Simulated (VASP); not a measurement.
# TlBi2 (P6/mmm) in VASP: single point with PBEsol

Aim: the single point of TlBi2 with PBEsol.

All numbers are computed with VASP 6.6.1; they aren't measurements. Logs are shortened: lines on timing, memory, paths and dates and some standing lists are left out, and cuts for length are marked.

## Step 1: The cell of the first run

The structure is hexagonal, space group P6/mmm (No. 191). Conventional cell: a = 5.680 Å, b = 5.680 Å, c = 3.370 Å, α = 90.00°, β = 90.00°, γ = 120.00°. Within 4.4 Å of Tl (site symmetry 6/mmm) lie 2 Tl at 3.37 Å and 12 Bi at 3.69 Å. Within 4.3 Å of Bi (site symmetry -6m2) lie 5 Bi at 3.28 to 3.37 Å and 6 Tl at 3.69 Å.

## Step 2: Single point, PBEsol

POSCAR reads:

```
TlBi2
1.0
    5.6799999980      0.0000000000      0.0000000000
   -2.8399999990      4.9190242917      0.0000000000
    0.0000000000      0.0000000000      3.3700000000
Tl Bi
1 2
Direct
    0.0000000000      0.0000000000      0.0000000000
    0.6666666667      0.3333333333      0.5000000000
    0.3333333333      0.6666666667      0.5000000000
```

INCAR.step1 reads:

```
SYSTEM = TlBi2
PREC = Accurate
ENCUT = 520
EDIFF = 1E-7
ISMEAR = 0
SIGMA = 0.1
LREAL = .False.
LASPH = .True.
NELM = 100
ALGO = Normal
ISIF = 2
LWAVE = .False.
LCHARG = .True.
GGA = PS
NBANDS = 28
```

KPOINTS.step1 reads:

```
Automatic mesh
0
Gamma
  9 9 12
  0 0 0
```

INCAR.step2 reads:

```
SYSTEM = TlBi2
PREC = Accurate
ENCUT = 520
EDIFF = 1E-7
ISMEAR = -5
SIGMA = 0.1
LREAL = .False.
LASPH = .True.
NELM = 100
ALGO = Normal
ISIF = 2
LWAVE = .False.
LCHARG = .False.
GGA = PS
LORBIT = 10
NEDOS = 2001
ICHARG = 11
```

KPOINTS.step2 reads:

```
Automatic mesh
0
Gamma
  14 14 18
  0 0 0
```

Potentials or basis: VASP PAW PBE potentials, release 64 (Tl_d, Bi_d).

Launch:

```
$ cat potpaw_PBE.64/Tl_d/POTCAR potpaw_PBE.64/Bi_d/POTCAR > POTCAR
$ cp INCAR.step1 INCAR
$ cp KPOINTS.step1 KPOINTS
$ mpirun -np 1 vasp_std > vasp.out
$ cp INCAR.step2 INCAR
$ cp KPOINTS.step2 KPOINTS
$ mpirun -np 1 vasp_std > vasp.out
```

OUTCAR:

```text
SYSTEM = TlBi2
   PREC = Accurate
   ENCUT = 520
   EDIFF = 1E-7
   ISMEAR = -5
   LREAL = .False.
   LASPH = .True.
   NELM = 100
   ISIF = 2
   GGA = PS
   LORBIT = 10
   ICHARG = 11

 ion  position               nearest neighbor table
   1  0.000  0.000  0.000-   2 3.69   3 3.69   2 3.69   3 3.69   3 3.69   3 3.69   2 3.69   2 3.69
                             2 3.69   2 3.69   3 3.69   3 3.69
   2  0.667  0.333  0.500-   3 3.28   3 3.28   3 3.28   1 3.69   1 3.69   1 3.69   1 3.69   1 3.69
                             1 3.69
   3  0.333  0.667  0.500-   2 3.28   2 3.28   2 3.28   1 3.69   1 3.69   1 3.69   1 3.69   1 3.69
                             1 3.69

  LATTYP: Found a hexagonal cell.
 ALAT       =     5.6799999980
 C/A-ratio  =     0.5933098594

  Lattice vectors:

 A1 = (   5.6799999980,   0.0000000000,   0.0000000000)
 A2 = (  -2.8399999990,   4.9190242917,   0.0000000000)
 A3 = (   0.0000000000,   0.0000000000,   3.3700000000)

Analysis of symmetry for initial positions (statically):
=====================================================================
 Subroutine PRICEL returns:
 Original cell was already a primitive cell.

 Routine SETGRP: Setting up the symmetry group for a
 hexagonal supercell.

 Subroutine GETGRP returns: Found 24 space group operations
 (whereof 24 operations were pure point group operations)
 out of a pool of 24 trial point group operations.

The static configuration has the point symmetry D_6h.

Analysis of symmetry for dynamics (positions and initial velocities):
=====================================================================
 Subroutine PRICEL returns:
 Original cell was already a primitive cell.

 Routine SETGRP: Setting up the symmetry group for a
 hexagonal supercell.

 Subroutine GETGRP returns: Found 24 space group operations
 (whereof 24 operations were pure point group operations)
 out of a pool of 24 trial point group operations.

The dynamic configuration has the point symmetry D_6h.

 Subroutine INISYM returns: Found 24 space group operations
 (whereof 24 operations are pure point group operations),
 and found     1 'primitive' translations

----------------------------------------------------------------------------------------

[... 92 lines left out ...]
   LSORBIT =      F    spin-orbit coupling
   LASPH  =      T    aspherical Exc in radial PAW
   ENCUT  =  520.0 eV  38.22 Ry    6.18 a.u.  10.56 10.56  6.27*2*pi/ulx,y,z
   NELM   =    100;   NELMIN=  2; NELMDL=  0     # of ELM steps
   EDIFF  = 0.1E-06   stopping-criterion for ELM
   LREAL  =      F    real-space projection
   EDIFFG = 0.1E-05   stopping-criterion for IOM
   NSW    =      0    number of steps for IOM
   IBRION =     -1    ionic relax: 0-MD 1-quasi-New 2-CG
   NFREE  =      0    steps in history (QN), initial steepest desc. (CG)
   ISIF   =      2    stress and relaxation
   ISYM   =      2    0-nonsym 1-usesym 2-fastsym
   POTIM  = 0.5000    time-step for ionic-motion
   TEBEG  =    0.0;   TEEND  =   0.0 temperature during run
   PSTRESS=    0.0 pullay stress
   NELECT =      43.0000    total number of electrons
   NUPDOWN=      -1.0000    fix difference up-down
   EMIN   =  10.00;   EMAX   =-10.00  energy-range for DOS
   EFERMI =   0.00;   METHOD = LEGACY
   ISMEAR =    -5;   SIGMA  =   0.10  broadening in eV -4-tet -1-fermi 0-gaus
   EFERMI_NEDOS =   21; number of points for ismear=-14 and -15
   IALGO  =     38    algorithm
   IMIX   =      4    mixing-type and parameters
     AMIX     =   0.40;   BMIX     =  1.00
     AMIX_MAG =   1.60;   BMIX_MAG =  1.00
  volume/ion in A,a.u.               =      31.39       211.80
  Fermi-wavevector in a.u.,A,eV,Ry     =   1.260700  2.382378 21.624633  1.589366
  Thomas-Fermi vector in A             =   2.394197
   LORBIT       =     10    0 simple, 1 ext, 2 COOP (PROOUT), +10 PAW based schemes
   GGA     = PS    functional components
   LHFCALC =     F    Hartree Fock is set to
   AEXX    =    0.0000 exact exchange contribution
   IVDW    =     0    specifies the selected vdW correction
   LEPSILON=     F    determine dielectric tensor
   LRPA    =     F    only Hartree local field effects (RPA)
 non-spin polarized calculation
 Fermi weights with tetrahedron method with Bloechl corrections
  energy-cutoff  :      520.00
  volume of cell :       94.16
 maximum number of plane-waves:      2561

 number of electron      42.9999995 magnetization

 Free energy of the ion-electron system (eV)
  ---------------------------------------------------
  ext. energy  EPLUGINS =         0.00000000
  ---------------------------------------------------
  free energy    TOTEN  =       -11.32119884 eV

  energy without entropy =      -11.32119884  energy(sigma->0) =      -11.32119884

 E-fermi :   6.9719     XC(G=0): -10.2168

 val. band max:        7.0724469453   @ k =   0.1429   0.0714   0.2778
 cond. band min:       6.8998768009   @ k =   0.3571   0.2857   0.2222
 fundamental gap:     -0.1725701445
 Fermi energy:         6.9718837515

 k-point     1 :       0.0000    0.0000    0.0000
  band No.  band energies     occupation
      1     -16.0071      2.00000
      2     -15.9092      2.00000
      3     -15.9092      2.00000
      4     -15.9034      2.00000
      5     -15.8373      2.00000
      6     -15.8373      2.00000
[... 661 lines left out ...]
     24      10.8405      0.00000
     25      11.1074      0.00000

 [... further k-points ...]
[... 5 lines left out ...]
  --------------------------------------------------------------------------------------
  -------------------------------------------------------------------------------------
  Total       -0.5169574     -0.5169574     -0.7746444      0.0000000      0.0000000     -0.0000000
  in kB       -8.7964638     -8.7964638    -13.1812247      0.0000000      0.0000000     -0.0000000
  external PRESSURE =     -10.2580508 kB  Pullay stress =       0.0000000 kB

 VOLUME and BASIS-vectors are now :
 -----------------------------------------------------------------------------
  energy-cutoff  :      520.00
  volume of cell :       94.16
      direct lattice vectors                 reciprocal lattice vectors
     5.679999998  0.000000000  0.000000000     0.176056338  0.101646174  0.000000000
    -2.839999999  4.919024292  0.000000000     0.000000000  0.203292348  0.000000000
     0.000000000  0.000000000  3.370000000     0.000000000  0.000000000  0.296735905

 POSITION                                       TOTAL-FORCE (eV/Angst)
 -----------------------------------------------------------------------------------
      0.00000      0.00000      0.00000        -0.000000      0.000000      0.000000
      2.84000      1.63967      1.68500        -0.000000      0.000000      0.000000
     -0.00000      3.27935      1.68500         0.000000     -0.000000      0.000000
 -----------------------------------------------------------------------------------
    total drift:                                0.000000      0.000000     -0.000000

  FREE ENERGIE OF THE ION-ELECTRON SYSTEM (eV)
  ---------------------------------------------------
  free  energy   TOTEN  =       -11.3211988425 eV

  energy  without entropy=      -11.3211988425  energy(sigma->0) =      -11.32119884

 total charge

# of ion       s       p       d       tot
------------------------------------------
    1        1.213   0.318   9.644  11.174
    2        1.541   1.299   9.913  12.753
    3        1.541   1.299   9.913  12.753
--------------------------------------------------
tot          4.294   2.916  29.469  36.680
```

OUTCAR.step1:

```text
SYSTEM = TlBi2
   PREC = Accurate
   ENCUT = 520
   EDIFF = 1E-7
   ISMEAR = 0
   LREAL = .False.
[... 973 lines left out ...]
      0.00000      0.00000      0.00000        -0.000000      0.000000      0.000000
      2.84000      1.63967      1.68500        -0.000000      0.000000      0.000000
     -0.00000      3.27935      1.68500         0.000000     -0.000000     -0.000000
 -----------------------------------------------------------------------------------
    total drift:                                0.000000      0.000000     -0.000000

  FREE ENERGIE OF THE ION-ELECTRON SYSTEM (eV)
  ---------------------------------------------------
  free  energy   TOTEN  =       -11.3242089479 eV

  energy  without entropy=      -11.3171041705  energy(sigma->0) =      -11.32065656
```

OSZICAR.step1:

```text
N       E                     dE             d eps       ncg     rms          rms(c)
DAV:   1     0.426120229355E+03    0.42612E+03   -0.22300E+04  4708   0.173E+03
DAV:   2     0.261963662697E+02   -0.39992E+03   -0.39211E+03  4740   0.474E+02
DAV:   3    -0.100051496872E+02   -0.36202E+02   -0.35638E+02  5524   0.154E+02
DAV:   4    -0.113023914439E+02   -0.12972E+01   -0.12935E+01  5332   0.295E+01
DAV:   5    -0.113645373456E+02   -0.62146E-01   -0.62142E-01  6524   0.623E+00    0.212E+00
DAV:   6    -0.113312886655E+02    0.33249E-01   -0.76316E-02  5376   0.242E+00    0.147E+00
DAV:   7    -0.113245744938E+02    0.67142E-02   -0.33012E-02  5280   0.166E+00    0.523E-01
DAV:   8    -0.113242031824E+02    0.37131E-03   -0.30196E-03  5196   0.443E-01    0.372E-02
DAV:   9    -0.113242082805E+02   -0.50981E-05   -0.17012E-04  6264   0.844E-02    0.157E-02
DAV:  10    -0.113242098502E+02   -0.15697E-05   -0.23077E-05  5548   0.518E-02    0.344E-03
DAV:  11    -0.113242093078E+02    0.54239E-06   -0.17346E-06  6236   0.126E-02    0.303E-03
DAV:  12    -0.113242089366E+02    0.37121E-06   -0.44706E-07  4284   0.595E-03    0.778E-04
DAV:  13    -0.113242089479E+02   -0.11299E-07   -0.29191E-08  2744   0.146E-03
   1 F= -.11324209E+02 E0= -.11320657E+02  d E =-.710478E-02
```

Run time: 9.6 min. Hardware: 1 thread of Intel Xeon 6975P-C (Granite Rapids), shared host; peak memory 0.6 GiB.

What came out:

| Item | Value |
| --- | --- |
| Valence electrons inside the program's atomic spheres | Tl 11.17; Bi 12.75 |

Levels at points of the mesh, in eV from the Fermi level:
```
           k point  band 19  band 20  band 21  band 22  band 23  band 24  band 25
(0.00, 0.00, 0.00)    -3.21    -3.21    -1.94    -1.94     2.26     5.47     6.59
(0.50, 0.00, 0.00)    -4.52    -0.51    -0.08     1.85     2.92     3.36     3.39
(0.00, 0.00, 0.50)    -2.03    -1.81    -1.73    -1.73    -0.33     1.47     1.47
(0.50, 0.00, 0.50)    -4.25    -2.66    -2.51    -2.25     1.25     2.32     2.35
```

Caveat: the PAW data sets were made with another functional, which shifts forces and pressure a little; spin-orbit coupling is left out, which moves the levels of the heavy elements; tetrahedron occupations give inexact forces and stress in metals.
